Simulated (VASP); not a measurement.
# Driving VASP from ASE on CrTe2, part 2 of 4

Do ASE scripts that read CrTe2 from different structure formats give one answer, and do several routes find one equilibrium volume? All runs use r2SCAN. Left out of this account: 2 further runs (self-consistent run: it stopped with no message; fields: a reference on another mesh). The start is a computed cell from the Materials Project.

VASP 6.6.1; r2SCAN, spin-polarised from a ferromagnetic start (one magnetic atom a cell); plane waves and PAW (Cr_pv, Te).

Still holding for the runs below: The cell holds one magnetic atom, so no antiferromagnetic order fits into it. The k-mesh is coarse for a metal.

So far. Step 2 (Total energy, forces and stress (r2SCAN, through ASE)): The pressure is -0.17 GPa and the largest force 0.034 eV/Å, so the cell is not at a minimum at these settings.

**3. Total energy, forces and stress (r2SCAN, through ASE), try 2**

The single point through ASE, with the structure read from a CIF with its space group. The mesh changes to 6×6×3, so this is no clean test of the format.

The input, run.py:

```python
import numpy as np
from ase.calculators.vasp import Vasp
from ase.io import read
from ase.dft.bandgap import bandgap

atoms = read('CrTe2.cif')

calc = Vasp(
    xc='r2scan',
    pp='PBE',
    prec='Accurate',
    encut=400,
    ediff=1e-06,
    nelm=100,
    ismear=-1,
    sigma=0.05,
    lreal=False,
    algo='Normal',
    lasph=True,
    nbands=21,
    ispin=2,
    lmaxmix=4,
    lorbit=11,
    lwave=False,
    lcharg=False,
    kpar=4,
    isif=2,
    pp_version='64',
    setups={'Cr': '_pv', 'Te': ''},
    kpts=(6, 6, 3),
    gamma=True,
    txt='vasp.out',
    magmom=[3.0, 0.0, 0.0],
)
atoms.calc = calc

print("energy (eV):", round(atoms.get_potential_energy(), 6))
print("Fermi level (eV):", round(calc.get_fermi_level(), 4))
print("forces (eV/A):")
print(np.round(atoms.get_forces(), 4))
print("stress (GPa, Voigt, tension positive):", np.round(atoms.get_stress() * 160.21766, 3))
print("magnetic moment (muB):", round(atoms.get_magnetic_moment(), 3))
gap, p1, p2 = bandgap(calc, direct=False)
print("gap on the mesh (eV):", round(gap, 4))
```

The input, CrTe2.cif:

```cif
data_CrTe2
_cell_length_a 3.86325959
_cell_length_b 3.86325959
_cell_length_c 6.19955321
_cell_angle_alpha 90.00000000
_cell_angle_beta 90.00000000
_cell_angle_gamma 120.00000000
_space_group_name_H-M_alt 'P-3m1'
_space_group_name_Hall '-P 3 2"'
_space_group_IT_number 164
loop_
_space_group_symop_operation_xyz
'x,y,z'
'-x,-y,-z'
'-y,x-y,z'
'y,-x+y,-z'
'-x+y,-x,z'
'x-y,x,-z'
'y,x,-z'
'-y,-x,z'
'x-y,-y,-z'
'-x+y,y,z'
'-x,-x+y,-z'
'x,x-y,z'
loop_
_atom_site_label
_atom_site_type_symbol
_atom_site_symmetry_multiplicity
_atom_site_Wyckoff_symbol
_atom_site_fract_x
_atom_site_fract_y
_atom_site_fract_z
_atom_site_occupancy
Cr1 Cr 1 b 0.0000000000 0.0000000000 0.5000000000 1
Te1 Te 2 d 0.3333333333 0.6666666667 0.2521245300 1
```

Potentials, in the order of the species: Cr_pv and Te (PBE family, release 64).

Command:

```sh
$ export ASE_VASP_COMMAND="mpirun -np 4 vasp_std"
$ python run.py
```

What it wrote:

```text
energy (eV): -66.983437
Fermi level (eV): 5.7897
forces (eV/A):
[[ 0.     0.     0.   ]
 [-0.     0.    -0.027]
 [ 0.     0.     0.027]]
stress (GPa, Voigt, tension positive): [ 0.208  0.208 -0.211  0.    -0.     0.   ]
magnetic moment (muB): 2.585
gap on the mesh (eV): 0.0
```

Run time: 28 s. Hardware: 4 MPI ranks of Intel Xeon 6975P-C (Granite Rapids), shared host; peak memory 0.84 GiB.

The INCAR that ASE wrote:

```
ENCUT = 400.000000
SIGMA = 0.050000
EDIFF = 1.00e-06
ALGO = Normal
METAGGA = R2SCAN
PREC = Accurate
ISIF = 2
ISMEAR = -1
ISPIN = 2
KPAR = 4
LMAXMIX = 4
LORBIT = 11
NBANDS = 21
NELM = 100
MAGMOM = 1*3.0000 2*0.0000
LASPH = .TRUE.
LCHARG = .FALSE.
LWAVE = .FALSE.
LREAL = .FALSE.
```

The KPOINTS that ASE wrote:

```
KPOINTS created by Atomic Simulation Environment
0
Gamma
6 6 3
0 0 0
```

vasp.out:

```text
[banner, memory and clock lines left out]
running    4 mpi-ranks, on    1 nodes
 distrk:  each k-point on    1 cores,    4 groups
 distr:  one band on    1 cores,    1 groups

 POSCAR found type information on POSCAR CrTe
 POSCAR found :  2 types and       3 ions
 [... a notice as in an earlier step ...]

 LDA part: xc-table for (None), standard interpolation
 POSCAR, INCAR and KPOINTS ok, starting setup
 FFT: planning ... GRIDC
 FFT: planning ... GRID_SOFT
 FFT: planning ... GRID
 WAVECAR not read
 entering main loop
       N       E                     dE             d eps       ncg     rms          rms(c)
DAV:   1     0.672702476782E+02    0.67270E+02   -0.10904E+04  1676   0.853E+02
DAV:   2    -0.656859258236E+02   -0.13296E+03   -0.12855E+03  1526   0.225E+02
DAV:   3    -0.719710748086E+02   -0.62851E+01   -0.62133E+01  1709   0.507E+01
DAV:   4    -0.720790943594E+02   -0.10802E+00   -0.10721E+00  1835   0.657E+00
DAV:   5    -0.720824671578E+02   -0.33728E-02   -0.33659E-02  1844   0.112E+00    0.151E+01
DAV:   6    -0.730304003042E+02   -0.94793E+00   -0.85581E+01  1663   0.545E+01    0.736E+02
DAV:   7    -0.737068368574E+02   -0.67644E+00   -0.20208E+00  1560   0.902E+00    0.690E+02
DAV:   8    -0.670844021297E+02    0.66224E+01   -0.48190E+01  1573   0.345E+01    0.979E+00
DAV:   9    -0.669480926180E+02    0.13631E+00   -0.32271E+00  1651   0.128E+01    0.431E+00
DAV:  10    -0.669786088414E+02   -0.30516E-01   -0.27689E-01  1558   0.379E+00    0.279E+00
DAV:  11    -0.669872194859E+02   -0.86106E-02   -0.27012E-02  1633   0.921E-01    0.190E+00
DAV:  12    -0.669898211334E+02   -0.26016E-02   -0.52012E-03  1601   0.373E-01    0.157E+00
DAV:  13    -0.669903660946E+02   -0.54496E-03   -0.84958E-04  1639   0.200E-01    0.138E+00
DAV:  14    -0.669904215936E+02   -0.55499E-04   -0.31110E-04  1734   0.933E-02    0.133E+00
DAV:  15    -0.669904314798E+02   -0.98862E-05   -0.32351E-05  1645   0.334E-02    0.129E+00
DAV:  16    -0.669904332249E+02   -0.17451E-05   -0.95772E-06  1648   0.177E-02    0.125E+00
DAV:  17    -0.669904326324E+02    0.59253E-06   -0.33063E-06  1508   0.125E-02
   1 F= -.66990433E+02 E0= -.66983437E+02  d E =-.139917E-01  mag=     2.5853
```

From OUTCAR (step 3):

```text
  LATTYP: Found a hexagonal cell.
 ALAT       =     3.8632595900
 C/A-ratio  =     1.6047467341

The static configuration has the point symmetry D_3d.

 Found     17 irreducible k-points:

   k-points           NKPTS =     17   k-points in BZ     NKDIM =     17   number of bands    NBANDS=     21

   NELECT =      24.0000    total number of electrons

 E-fermi :   5.7897

 spin component 1
 k-point     1 :       0.0000    0.0000    0.0000
  band No.  band energies     occupation
    ...
      7       3.3569      1.00000
      8       3.3570      1.00000
      9       4.4474      1.00000
     10       4.4474      1.00000
     11       4.6741      1.00000
     12       7.0774      0.00000
     13       7.0774      0.00000
     14       7.4696      0.00000
     15       7.9391      0.00000
     16       8.5905      0.00000
    ...

 k-point     2 :       0.1667   -0.0000    0.0000
  band No.  band energies     occupation
    ...
      8       3.4825      1.00000
      9       4.0895      1.00000
     10       4.2670      1.00000
     11       4.5549      1.00000
     12       5.7098      0.83180
     13       6.5110      0.00000
     14       6.7792      0.00000
     15       7.9439      0.00000
     16       8.2775      0.00000
     17       8.6701      0.00000
    ...

 k-point     3 :       0.3333   -0.0000    0.0000
  band No.  band energies     occupation
    ...
     10       4.1265      1.00000
     11       4.2078      1.00000
     12       4.9457      1.00000
     13       5.4804      0.99795
     14       5.5180      0.99565
     15       7.8979      0.00000
     16       8.0432      0.00000
     17       8.7446      0.00000
     18      11.1845      0.00000
     19      12.5737      0.00000
    ...

 k-point     4 :       0.5000   -0.0000    0.0000
  band No.  band energies     occupation
    ...
     10       3.6048      1.00000
     11       4.6001      1.00000
     12       4.7268      1.00000
     13       4.7530      1.00000
     14       4.9549      1.00000
     15       7.5128      0.00000
     16       7.9670      0.00000
     17       8.7655      0.00000
     18      11.0541      0.00000
     19      12.0574      0.00000
    ...

  Total       -0.1038091     -0.1038091      0.1056649     -0.0000000     -0.0000000      0.0000000
  in kB       -2.0756172     -2.0756172      2.1127236     -0.0000000     -0.0000000      0.0000000
  external PRESSURE =      -0.6795036 kB  Pullay stress =       0.0000000 kB

  energy-cutoff  :      400.00
  volume of cell :       80.13
      direct lattice vectors                 reciprocal lattice vectors
     3.863259590  0.000000000  0.000000000     0.258848772  0.149446408  0.000000000
    -1.931629795  3.345680946  0.000000000     0.000000000  0.298892816  0.000000000
     0.000000000  0.000000000  6.199553210     0.000000000  0.000000000  0.161301946

 POSITION                                       TOTAL-FORCE (eV/Angst)
 -----------------------------------------------------------------------------------
      0.00000      0.00000      3.09978         0.000000      0.000000      0.000000
     -0.00000      2.23045      1.56306        -0.000000      0.000000     -0.026992
      1.93163      1.11523      4.63649         0.000000      0.000000      0.026992
 -----------------------------------------------------------------------------------
    total drift:                               -0.000000     -0.000000     -0.000000

  FREE ENERGIE OF THE ION-ELECTRON SYSTEM (eV)
  ---------------------------------------------------
  free  energy   TOTEN  =       -66.9904326324 eV

  energy  without entropy=      -66.9764409388  energy(sigma->0) =      -66.98343679

 total charge
# of ion       s       p       d       tot
------------------------------------------
    1        0.414   6.232   4.106  10.753
    2        1.390   2.000   0.036   3.426
    3        1.390   2.000   0.036   3.426
--------------------------------------------------
tot          3.193  10.232   4.179  17.605

 magnetization (x)
# of ion       s       p       d       tot
------------------------------------------
    1        0.088   0.034   2.970   3.092
    2       -0.010  -0.233   0.007  -0.236
    3       -0.010  -0.233   0.007  -0.236
--------------------------------------------------
tot          0.069  -0.432   2.983   2.620

[... 4 parts as in an earlier step ...]

[... 10 further parts left out ...]
```

This step gave:

* irreducible k points: 17
* free energy (TOTEN): -66.9904 eV
* energy at zero smearing: -66.9834 eV
* Fermi energy: 5.790 eV
* pressure: -0.06795 GPa
* moment of the cell, from the last line of the log: 2.585 μB

The energy lies +1.43 meV an atom from the first script, on another mesh.

(Part 2 of 4 ends here.)

[Lines on the potential files, build, host, timing and source positions are cut from VASP's logs without a mark.]

[Logs are printed without paths, hosts, clocks, repeated set-up lines and the standing remarks that a program may print on its own settings, such as how far it seeks lower states.]

[Hosts, paths, dates, database ids (printed as entryN), source tags and the programs' standing remarks are cut or masked in the printed files.]

[A measured line is paired with the nearest computed mode of its activity, which favours agreement.]

[In band tables of VASP the shares of atoms and orbitals are scaled to a sum of 1 inside the atoms' spheres.]
